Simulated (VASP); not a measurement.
# CsInF3 (Pm-3m) in VASP: a series of runs

Runs on CsInF3. Level: PBEsol+D3(BJ). Tasks: single point.

Everything below comes from runs of VASP 6.6.1. Logs are shortened: lines on timing, memory, paths and dates and some standing lists are left out, and cuts for length are marked.

**1. The crystal as given**

It takes space group Pm-3m (No. 221, cubic). The conventional cell has a = 4.674 Å, b = 4.674 Å, c = 4.674 Å, α = 90.00°, β = 90.00°, γ = 90.00°. Cs (site symmetry m-3m) is surrounded by 12 F at 3.31 Å. In (site symmetry m-3m) is surrounded by 6 F at 2.34 Å. F (site symmetry 4/mmm) has 2 In at 2.34 Å as nearest neighbours.

The cell comes from a database or a generator and needn't be the stable form of this composition.

**2. Single point, PBEsol+D3(BJ)**

Input file INCAR:

```
  PREC = Accurate
  ENCUT = 520
  EDIFF = 1E-7
  ISMEAR = 1
  SIGMA = 0.2
  LREAL = False
  LASPH = True
  NELM = 60
  ALGO = Normal
  ISIF = 2
  LWAVE = False
  LCHARG = False
  GGA = PS
  IVDW = 12
  NBANDS = 30
```

Input file KPOINTS:

```
Automatic mesh
0
Gamma
  3 3 3
```

Input file POSCAR:

```
CsInF3
1.0
    4.6743010000      0.0000000000      0.0000000000
    0.0000000000      4.6743010000      0.0000000000
    0.0000000000      0.0000000000      4.6743010000
Cs In F
1 1 3
Direct
    0.5000000000      0.5000000000      0.5000000000
    0.0000000000      0.0000000000      0.0000000000
    0.5000000000      0.0000000000      0.0000000000
    0.0000000000      0.5000000000      0.0000000000
    0.0000000000      0.0000000000      0.5000000000
```

Potentials or basis: VASP PAW PBE potentials, release 64 (Cs_sv, In_d, F).

Run with:

```console
$ cat potpaw_PBE.64/Cs_sv/POTCAR potpaw_PBE.64/In_d/POTCAR potpaw_PBE.64/F/POTCAR > POTCAR
$ mpirun -np 1 vasp_std > vasp.out
```

OUTCAR:

```text
PREC = Accurate
   ENCUT = 520
   EDIFF = 1E-7
   ISMEAR = 1
   LREAL = False
   LASPH = True
   NELM = 60
   ISIF = 2
   GGA = PS
   IVDW = 12
 IVDW          = 12

 ion  position               nearest neighbor table
   1  0.500  0.500  0.500-
   2  0.000  0.000  0.000-   3 2.34   4 2.34   5 2.34   5 2.34   4 2.34   3 2.34
   3  0.500  0.000  0.000-   2 2.34   2 2.34
   4  0.000  0.500  0.000-   2 2.34   2 2.34
   5  0.000  0.000  0.500-   2 2.34   2 2.34

  LATTYP: Found a simple cubic cell.
 ALAT       =     4.6743010000

  Lattice vectors:

 A1 = (   4.6743010000,   0.0000000000,   0.0000000000)
 A2 = (   0.0000000000,   4.6743010000,   0.0000000000)
 A3 = (   0.0000000000,   0.0000000000,   4.6743010000)

Analysis of symmetry for initial positions (statically):
=====================================================================
 Subroutine PRICEL returns:
 Original cell was already a primitive cell.

 Routine SETGRP: Setting up the symmetry group for a
 simple cubic supercell.

 Subroutine GETGRP returns: Found 48 space group operations
 (whereof 48 operations were pure point group operations)
 out of a pool of 48 trial point group operations.

The static configuration has the point symmetry O_h .

Analysis of symmetry for dynamics (positions and initial velocities):
=====================================================================
 Subroutine PRICEL returns:
 Original cell was already a primitive cell.

 Routine SETGRP: Setting up the symmetry group for a
 simple cubic supercell.

 Subroutine GETGRP returns: Found 48 space group operations
 (whereof 48 operations were pure point group operations)
 out of a pool of 48 trial point group operations.

The dynamic configuration has the point symmetry O_h .

 Subroutine INISYM returns: Found 48 space group operations
 (whereof 48 operations are pure point group operations),
 and found     1 'primitive' translations

----------------------------------------------------------------------------------------

                                     Primitive cell

  volume of cell :     102.1292

  direct lattice vectors                    reciprocal lattice vectors
     4.674301000  0.000000000  0.000000000     0.213935731  0.000000000  0.000000000
     0.000000000  4.674301000  0.000000000     0.000000000  0.213935731  0.000000000
     0.000000000  0.000000000  4.674301000     0.000000000  0.000000000  0.213935731

  length of vectors
[... 70 lines left out ...]
   NSW    =      0    number of steps for IOM
   IBRION =     -1    ionic relax: 0-MD 1-quasi-New 2-CG
   NFREE  =      0    steps in history (QN), initial steepest desc. (CG)
   ISIF   =      2    stress and relaxation
   ISYM   =      2    0-nonsym 1-usesym 2-fastsym
   POTIM  = 0.5000    time-step for ionic-motion
   TEBEG  =    0.0;   TEEND  =   0.0 temperature during run
   PSTRESS=    0.0 pullay stress
   NELECT =      43.0000    total number of electrons
   NUPDOWN=      -1.0000    fix difference up-down
   EMIN   =  10.00;   EMAX   =-10.00  energy-range for DOS
   EFERMI =   0.00;   METHOD = LEGACY
   ISMEAR =     1;   SIGMA  =   0.20  broadening in eV -4-tet -1-fermi 0-gaus
   EFERMI_NEDOS =   21; number of points for ismear=-14 and -15
   IALGO  =     38    algorithm
   IMIX   =      4    mixing-type and parameters
     AMIX     =   0.40;   BMIX     =  1.00
     AMIX_MAG =   1.60;   BMIX_MAG =  1.00
  volume/ion in A,a.u.               =      20.43       137.84
  Fermi-wavevector in a.u.,A,eV,Ry     =   1.227009  2.318710 20.484256  1.505550
  Thomas-Fermi vector in A             =   2.361988
   LORBIT       =      0    0 simple, 1 ext, 2 COOP (PROOUT), +10 PAW based schemes
   GGA     = PS    functional components
   LHFCALC =     F    Hartree Fock is set to
   AEXX    =    0.0000 exact exchange contribution
   IVDW    =    12    specifies the selected vdW correction
   LEPSILON=     F    determine dielectric tensor
   LRPA    =     F    only Hartree local field effects (RPA)
 non-spin polarized calculation
 Methfessel and Paxton  Order N= 1 SIGMA  =   0.20
  energy-cutoff  :      520.00
  volume of cell :      102.13
 maximum number of plane-waves:      2777
 NGX is ok and might be reduce to    36
   NGX = 17   NGY = 17   NGZ = 17

 number of electron      42.9999996 magnetization

 Free energy of the ion-electron system (eV)
  ---------------------------------------------------
  ext. energy  EPLUGINS =         0.00000000
  ---------------------------------------------------
  free energy    TOTEN  =       -21.61789812 eV

  energy without entropy =      -21.59300717  energy(sigma->0) =      -21.60960114

 E-fermi :   2.9086     XC(G=0):  -9.1818

 val. band max:        2.8987080387   @ k =   0.3333   0.3333   0.0000
 cond. band min:       3.6126907679   @ k =   0.3333   0.3333   0.3333
 fundamental gap:      0.7139827291
 Fermi energy:         2.9085689057

 k-point     1 :       0.0000    0.0000    0.0000
  band No.  band energies     occupation
      1     -20.6329      2.00000
      2     -20.3961      2.00000
      3     -20.3961      2.00000
      4     -18.5768      2.00000
      5     -11.4758      2.00000
      6     -11.4758      2.00000
[... 121 lines left out ...]
     29      10.4937      0.00000
     30      11.2012      0.00000

------------------------ aborting loop because EDIFF is reached ----------------------------------------

 Edisp (eV)   -0.66473

 E8    (eV) :    -0.4685

  FORCE on cell =-STRESS in cart. coord.  units (eV):
  Direction    XX          YY          ZZ          XY          YZ          ZX
  --------------------------------------------------------------------------------------
  -------------------------------------------------------------------------------------
  Total      -2.36899    -2.36899    -2.36899     0.00000    -0.00000     0.00000
  in kB     -37.16412   -37.16412   -37.16412     0.00000    -0.00000     0.00000
  external pressure =      -37.16 kB  Pullay stress =        0.00 kB

 VOLUME and BASIS-vectors are now :
 -----------------------------------------------------------------------------
  energy-cutoff  :      520.00
  volume of cell :      102.13
      direct lattice vectors                 reciprocal lattice vectors
     4.674301000  0.000000000  0.000000000     0.213935731  0.000000000  0.000000000
     0.000000000  4.674301000  0.000000000     0.000000000  0.213935731  0.000000000
     0.000000000  0.000000000  4.674301000     0.000000000  0.000000000  0.213935731

 POSITION                                       TOTAL-FORCE (eV/Angst)
 -----------------------------------------------------------------------------------
      2.33715      2.33715      2.33715         0.000000      0.000000      0.000000
      0.00000      0.00000      0.00000         0.000000      0.000000      0.000000
      2.33715      0.00000      0.00000         0.000000      0.000000      0.000000
      0.00000      2.33715      0.00000         0.000000      0.000000      0.000000
      0.00000      0.00000      2.33715         0.000000      0.000000      0.000000
 -----------------------------------------------------------------------------------
    total drift:                                0.000000      0.000000     -0.000000

  FREE ENERGIE OF THE ION-ELECTRON SYSTEM (eV)
  ---------------------------------------------------
  free  energy   TOTEN  =       -22.2826311480 eV

  energy  without entropy=      -22.2577401985  energy(sigma->0) =      -22.27433416
```

stdout:

```text
POSCAR found type information on POSCAR CsInF
 POSCAR found :  3 types and       5 ions
 scaLAPACK will be used
 -----------------------------------------------------------------------------
|                                                                             |
|                                                                             |
|     You enforced a specific xc type in the INCAR file but a different       |
|     I HOPE YOU KNOW WHAT YOU ARE DOING!                                     |
|                                                                             |
 -----------------------------------------------------------------------------

 LDA part: xc-table for (Slater+PW92), standard interpolation
 POSCAR, INCAR and KPOINTS ok, starting setup
 FFT: planning ... GRIDC
 FFT: planning ... GRID_SOFT
 FFT: planning ... GRID
 WAVECAR not read
 entering main loop
```

Wall time 28 s (1 thread of AMD EPYC 7R43 (Zen 3), shared host); peak memory 0.18 GiB.

What came out:

```
Free energy                : -22.2826 eV
Pressure                   : -3.7 GPa
Band gap on the k mesh     : none (metal or under the smearing width)
Dispersion energy per atom : -0.133 eV
```

Caveat: the k mesh is coarse (spacing up to 0.45 Å⁻¹), so the values aren't converged; the PAW data sets were made with another functional, which shifts forces and pressure a little; an odd number of electrons without spin polarisation forces a metal; a magnetic or distorted state may lie lower; pairwise dispersion overbinds metals, which lowers pressure and volume. Spin-orbit coupling is left out, which matters for the levels of Cs.

**3. Single point, PBEsol+D3(BJ)**

Input file INCAR:

```
SYSTEM = CsInF3
PREC = Accurate
ENCUT = 520
EDIFF = 1E-7
ISMEAR = 1
SIGMA = 0.2
LREAL = .False.
LASPH = .True.
NELM = 60
ALGO = Normal
ISIF = 2
LWAVE = .False.
LCHARG = .False.
GGA = PS
IVDW = 12
NBANDS = 30
```

Input file KPOINTS:

```
Automatic mesh
0
Gamma
  3 3 3
  0 0 0
```

POSCAR is that of step 2.

Potentials or basis: VASP PAW PBE potentials, release 64 (Cs_sv, In_d, F).

Run with:

```console
$ cat potpaw_PBE.64/Cs_sv/POTCAR potpaw_PBE.64/In_d/POTCAR potpaw_PBE.64/F/POTCAR > POTCAR
$ mpirun -np 1 vasp_std > vasp.out
```

Run time: 23 s. Hardware: 1 thread of AMD EPYC 7R43 (Zen 3), shared host; peak memory 0.17 GiB.

Results (log left out):

| Quantity | Value |
| --- | --- |
| Free energy | -22.2826 eV |
| Pressure | -3.7 GPa |
| Band gap on the k mesh | none (metal or under the smearing width) |
| Dispersion energy per atom | -0.133 eV |

Levels at points of the mesh, in eV from the Fermi level:
| k point | band 20 | band 21 | band 22 | band 23 | band 24 | band 25 |
| --- | --- | --- | --- | --- | --- | --- |
| (0.00, 0.00, 0.00) | -4.46 | -4.46 | -2.60 | 4.05 | 4.05 | 4.83 |

Caveat: the k mesh is coarse (spacing up to 0.45 Å⁻¹), so the values aren't converged; the PAW data sets were made with another functional, which shifts forces and pressure a little; an odd number of electrons without spin polarisation forces a metal; a magnetic or distorted state may lie lower; pairwise dispersion overbinds metals, which lowers pressure and volume.
